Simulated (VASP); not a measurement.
# LaGa3Pd2 in VASP: single point with PBEsol

Aim: the single point of LaGa3Pd2 with PBEsol.

Program: VASP 6.6.1. These are calculated values, not measurements. Logs are shortened: lines on timing, memory, paths and dates and some standing lists are left out, and cuts for length are marked.

## 1. The cell of the first run

The typed cell holds 6 atoms: a = 5.468 Å, b = 5.468 Å, c = 4.295 Å, α = 90.00°, β = 90.00°, γ = 120.00°.

## 2. Single point, PBEsol

Contents of INCAR:

```
SYSTEM = LaGa3Pd2
PREC = Accurate
ENCUT = 520
EDIFF = 1E-6
ISMEAR = 0
SIGMA = 0.2541
LREAL = .False.
LASPH = .True.
NELM = 60
ALGO = Normal
ISIF = 2
LWAVE = .False.
LCHARG = .False.
GGA = PS
NBANDS = 44
```

Contents of KPOINTS:

```
Automatic mesh
0
Gamma
  7 7 8
  0 0 0
```

Contents of POSCAR:

```
LaGa3Pd2
1.0
    5.4678680000      0.0000000000      0.0000000000
   -2.7339340000      4.7353140000      0.0000000000
    0.0000000000      0.0000000000      4.2946680000
Ga La Pd
3 1 2
Direct
    0.5000000000      0.0000000000      0.5000000000
    0.5000000000      0.5000000000      0.5000000000
    0.0000000000      0.5000000000      0.5000000000
    0.0000000000      0.0000000000      0.0000000000
    0.3333000000      0.6667000000      0.0000000000
    0.6666000000      0.3333000000      0.0000000000
```

Potentials or basis: VASP PAW PBE potentials, release 64 (Ga_d, La, Pd).

The run is started by

```bash
> cat potpaw_PBE.64/Ga_d/POTCAR potpaw_PBE.64/La/POTCAR potpaw_PBE.64/Pd/POTCAR > POTCAR
> mpirun -np 1 vasp_std > vasp.out
```

OUTCAR:

```text
SYSTEM = LaGa3Pd2
   PREC = Accurate
   ENCUT = 520
   EDIFF = 1E-6
   ISMEAR = 0
   LREAL = .False.
   LASPH = .True.
   NELM = 60
   ISIF = 2
   GGA = PS

 ion  position               nearest neighbor table
   1  0.500  0.000  0.500-   5 2.66   6 2.66   5 2.66   6 2.66   2 2.73   3 2.73   2 2.73   3 2.73

   2  0.500  0.500  0.500-   6 2.66   6 2.66   5 2.67   5 2.67   3 2.73   3 2.73   1 2.73   1 2.73

   3  0.000  0.500  0.500-   5 2.66   5 2.66   6 2.67   6 2.67   2 2.73   2 2.73   1 2.73   1 2.73

   4  0.000  0.000  0.000-   6 3.16   5 3.16   6 3.16   5 3.16   6 3.16   5 3.16
   5  0.333  0.667  0.000-   3 2.66   3 2.66   1 2.66   1 2.66   2 2.67   2 2.67   4 3.16   6 3.16
                             4 3.16   6 3.16   6 3.16   4 3.16
   6  0.667  0.333  0.000-   2 2.66   2 2.66   1 2.66   1 2.66   3 2.67   3 2.67   4 3.16   5 3.16
                             4 3.16   5 3.16   5 3.16   4 3.16

  LATTYP: Found a hexagonal cell.
 ALAT       =     5.4678680000
 C/A-ratio  =     0.7854373953

  Lattice vectors:

 A1 = (   5.4678680000,   0.0000000000,   0.0000000000)
 A2 = (  -2.7339340000,   4.7353140000,   0.0000000000)
 A3 = (   0.0000000000,   0.0000000000,   4.2946680000)

Analysis of symmetry for initial positions (statically):
=====================================================================
 Subroutine PRICEL returns:
 Original cell was already a primitive cell.

 Routine SETGRP: Setting up the symmetry group for a
 hexagonal supercell.

 Subroutine GETGRP returns: Found  4 space group operations
 (whereof  4 operations were pure point group operations)
 out of a pool of 24 trial point group operations.

The static configuration has the point symmetry C_2v.

Analysis of symmetry for dynamics (positions and initial velocities):
=====================================================================
 Subroutine PRICEL returns:
 Original cell was already a primitive cell.

 Routine SETGRP: Setting up the symmetry group for a
 hexagonal supercell.

 Subroutine GETGRP returns: Found  4 space group operations
 (whereof  4 operations were pure point group operations)
 out of a pool of 24 trial point group operations.

The dynamic configuration has the point symmetry C_2v.

 Subroutine INISYM returns: Found  4 space group operations
 (whereof  4 operations are pure point group operations),
 and found     1 'primitive' translations

----------------------------------------------------------------------------------------

                                     Primitive cell

  volume of cell :     111.1979

  direct lattice vectors                    reciprocal lattice vectors
     5.467868000  0.000000000  0.000000000     0.182886639  0.105589619  0.000000000
    -2.733934000  4.735314000  0.000000000     0.000000000  0.211179238  0.000000000
     0.000000000  0.000000000  4.294668000     0.000000000  0.000000000  0.232846870

  length of vectors
     5.467868000  5.467869219  4.294668000     0.211179285  0.211179238  0.232846870

  position of ions in fractional coordinates (direct lattice)
     0.500000000  0.000000000  0.500000000
     0.500000000  0.500000000  0.500000000
     0.000000000  0.500000000  0.500000000
     0.000000000  0.000000000  0.000000000
     0.333300000  0.666700000  0.000000000
     0.666600000  0.333300000  0.000000000

  ion indices of the primitive-cell ions
   primitive index   ion index
                 1           1
                 2           2
                 3           3
                 4           4
                 5           5
                 6           6

----------------------------------------------------------------------------------------

 KPOINTS: Automatic mesh

Automatic generation of k-mesh.
 Grid dimensions read from file:
 generate k-points for:    7    7    8

 Generating k-lattice:

  Cartesian coordinates                     Fractional coordinates (reciprocal lattice)
     0.026126663  0.015084231  0.000000000     0.142857143  0.000000000  0.000000000
     0.000000000  0.030168463  0.000000000     0.000000000  0.142857143  0.000000000
     0.000000000  0.000000000  0.029105859     0.000000000  0.000000000  0.125000000

  Length of vectors
     0.030168469  0.030168463  0.029105859

  Shift w.r.t. Gamma in fractional coordinates (k-lattice)
     0.000000000  0.000000000  0.000000000

 Subroutine IBZKPT returns following result:
 ===========================================

 Found     80 irreducible k-points:

 Following reciprocal coordinates:
            Coordinates               Weight
  0.000000  0.000000  0.000000      1.000000
  0.142857  0.000000  0.000000      4.000000
  0.000000  0.142857  0.000000      2.000000
  0.285714  0.000000  0.000000      4.000000
  0.000000  0.285714  0.000000      2.000000
  0.428571  0.000000  0.000000      4.000000
[... 16 lines left out ...]
  0.000000  0.428571  0.125000      4.000000
  0.142857  0.142857  0.125000      8.000000
 [... further k-points ...]
   k-points           NKPTS =     80   k-points in BZ     NKDIM =     80   number of bands    NBANDS=     44
   number of dos      NEDOS =    301   number of ions     NIONS =      6
   total plane-waves  NPLWV =  56448
   dimension x,y,z NGX =    42 NGY =   42 NGZ =   32
   dimension x,y,z NGXF=    84 NGYF=   84 NGZF=   64
   ions per type =               3   1   2
   NGX,Y,Z   is equivalent  to a cutoff of  12.77, 12.77, 12.39 a.u.
   NGXF,Y,Z  is equivalent  to a cutoff of  25.54, 25.54, 24.77 a.u.
 SYSTEM =  LaGa3Pd2
   PREC   = accura    normal or accurate (medium, high low for compatibility)
   ISTART =      0    job   : 0-new  1-cont  2-samecut
   ICHARG =      2    charge: 1-file 2-atom 10-const
   ISPIN  =      1    spin polarized calculation?
   LNONCOLLINEAR =      F non collinear calculations
   LSORBIT =      F    spin-orbit coupling
   LASPH  =      T    aspherical Exc in radial PAW
   ENCUT  =  520.0 eV  38.22 Ry    6.18 a.u.  10.17 10.17  7.99*2*pi/ulx,y,z
   NELM   =     60;   NELMIN=  2; NELMDL= -5     # of ELM steps
   EDIFF  = 0.1E-05   stopping-criterion for ELM
   LREAL  =      F    real-space projection
   EDIFFG = 0.1E-04   stopping-criterion for IOM
   NSW    =      0    number of steps for IOM
   IBRION =     -1    ionic relax: 0-MD 1-quasi-New 2-CG
   NFREE  =      0    steps in history (QN), initial steepest desc. (CG)
   ISIF   =      2    stress and relaxation
   ISYM   =      2    0-nonsym 1-usesym 2-fastsym
   POTIM  = 0.5000    time-step for ionic-motion
   TEBEG  =    0.0;   TEEND  =   0.0 temperature during run
   PSTRESS=    0.0 pullay stress
   NELECT =      70.0000    total number of electrons
   NUPDOWN=      -1.0000    fix difference up-down
   EMIN   =  10.00;   EMAX   =-10.00  energy-range for DOS
   EFERMI =   0.00;   METHOD = LEGACY
   ISMEAR =     0;   SIGMA  =   0.25  broadening in eV -4-tet -1-fermi 0-gaus
   EFERMI_NEDOS =   21; number of points for ismear=-14 and -15
   IALGO  =     38    algorithm
   IMIX   =      4    mixing-type and parameters
     AMIX     =   0.40;   BMIX     =  1.00
     AMIX_MAG =   1.60;   BMIX_MAG =  1.00
  volume/ion in A,a.u.               =      18.53       125.07
  Fermi-wavevector in a.u.,A,eV,Ry     =   1.403057  2.651394 26.784014  1.968570
  Thomas-Fermi vector in A             =   2.525757
   LORBIT       =      0    0 simple, 1 ext, 2 COOP (PROOUT), +10 PAW based schemes
   GGA     = PS    functional components
   LHFCALC =     F    Hartree Fock is set to
   AEXX    =    0.0000 exact exchange contribution
   IVDW    =     0    specifies the selected vdW correction
   LEPSILON=     F    determine dielectric tensor
   LRPA    =     F    only Hartree local field effects (RPA)
 non-spin polarized calculation
 Gauss-broadening in eV      SIGMA  =   0.25
  energy-cutoff  :      520.00
  volume of cell :      111.20
 maximum number of plane-waves:      3016
 NGX is ok and might be reduce to    42
   NGX = 21   NGY = 21   NGZ = 15

 number of electron      70.0000021 magnetization

 Free energy of the ion-electron system (eV)
  ---------------------------------------------------
  ext. energy  EPLUGINS =         0.00000000
  ---------------------------------------------------
  free energy    TOTEN  =       -32.05679569 eV

  energy without entropy =      -31.97272266  energy(sigma->0) =      -32.01475917

 E-fermi :   8.1599     XC(G=0): -11.7695

 val. band max:        8.1598925251   @ k =   0.4286   0.1429   0.5000
 cond. band min:       8.1600753730   @ k =  -0.1429  -0.4286   0.5000
 fundamental gap:      0.0001828479
 Fermi energy:         8.1599169124

 k-point     1 :       0.0000    0.0000    0.0000
  band No.  band energies     occupation
      1     -24.1936      2.00000
      2      -8.0137      2.00000
      3      -8.0136      2.00000
      4      -7.8512      2.00000
      5      -6.8736      2.00000
      6      -6.7436      2.00000
[... 36 lines left out ...]
     43      10.8108      0.00000
     44      10.8662      0.00000

 k-point     2 :       0.1429    0.0000    0.0000
  band No.  band energies     occupation
      1     -24.1931      2.00000
      2      -8.0306      2.00000
      3      -8.0152      2.00000
      4      -7.8558      2.00000
      5      -6.8520      2.00000
      6      -6.7383      2.00000
[... 36 lines left out ...]
     43      10.7683      0.00000
     44      10.8326      0.00000

 k-point     3 :       0.0000    0.1429    0.0000
  band No.  band energies     occupation
      1     -24.1931      2.00000
      2      -8.0305      2.00000
      3      -8.0152      2.00000
      4      -7.8558      2.00000
      5      -6.8520      2.00000
      6      -6.7384      2.00000
[... 36 lines left out ...]
     43      10.7685      0.00000
     44      10.8388      0.00000

 k-point     4 :       0.2857    0.0000    0.0000
  band No.  band energies     occupation
      1     -24.1921      2.00000
      2      -8.0670      2.00000
      3      -8.0186      2.00000
      4      -7.8662      2.00000
      5      -6.8008      2.00000
      6      -6.7179      2.00000
[... 882 lines left out ...]
     43      10.7253      0.00000
     44      10.9075      0.00000

 k-point    23 :       0.0000    0.4286    0.1250
  band No.  band energies     occupation
      1     -24.1894      2.00000
      2      -8.0850      2.00000
      3      -8.0180      2.00000
      4      -7.9121      2.00000
      5      -6.7665      2.00000
      6      -6.6637      2.00000
[... 36 lines left out ...]
     43      10.7257      0.00000
     44      10.9164      0.00000

 k-point    24 :       0.1429    0.1429    0.1250
  band No.  band energies     occupation
      1     -24.1904      2.00000
      2      -8.0504      2.00000
      3      -8.0185      2.00000
      4      -7.9050      2.00000
      5      -6.8099      2.00000
      6      -6.7292      2.00000
[... 36 lines left out ...]
     43      10.7535      0.00000
     44      10.8193      0.00000

 [... further k-points ...]
[... 5 lines left out ...]
  --------------------------------------------------------------------------------------
  -------------------------------------------------------------------------------------
  Total       -2.4217840     -2.4219561     -2.4032907      0.0000000      0.0000000      0.0000000
  in kB      -34.8939054    -34.8963856    -34.6274489      0.0000000      0.0000000      0.0000000
  external PRESSURE =     -34.8059133 kB  Pullay stress =       0.0000000 kB

 VOLUME and BASIS-vectors are now :
 -----------------------------------------------------------------------------
  energy-cutoff  :      520.00
  volume of cell :      111.20
      direct lattice vectors                 reciprocal lattice vectors
     5.467868000  0.000000000  0.000000000     0.182886639  0.105589619  0.000000000
    -2.733934000  4.735314000  0.000000000     0.000000000  0.211179238  0.000000000
     0.000000000  0.000000000  4.294668000     0.000000000  0.000000000  0.232846870

 POSITION                                       TOTAL-FORCE (eV/Angst)
 -----------------------------------------------------------------------------------
      2.73393      0.00000      2.14733         0.000232      0.000000      0.000000
      1.36697      2.36766      2.14733        -0.000429      0.000387      0.000000
     -1.36697      2.36766      2.14733        -0.000429     -0.000387      0.000000
      0.00000      0.00000      0.00000        -0.001006      0.000000      0.000000
     -0.00027      3.15703      0.00000         0.000816     -0.000645      0.000000
      2.73366      1.57828      0.00000         0.000816      0.000645      0.000000
 -----------------------------------------------------------------------------------
    total drift:                               -0.000002     -0.000000      0.000000

  FREE ENERGIE OF THE ION-ELECTRON SYSTEM (eV)
  ---------------------------------------------------
  free  energy   TOTEN  =       -32.0567956864 eV

  energy  without entropy=      -31.9727226629  energy(sigma->0) =      -32.01475917
```

It took 13 min on 1 thread of Intel Xeon 8259CL, shared host; peak memory 0.52 GiB.

Results:

```
Free energy            : -32.0568 eV
Pressure               : -3.5 GPa
Band gap on the k mesh : zero (bands 35 and 36 overlap by 1.83 eV)
```

Caveat: the cell stands under tension; so wide a smearing shifts energies and pressures; the PAW data sets were made with another functional, which shifts forces and pressure a little; spin-orbit coupling is left out, which moves the levels of the heavy elements.
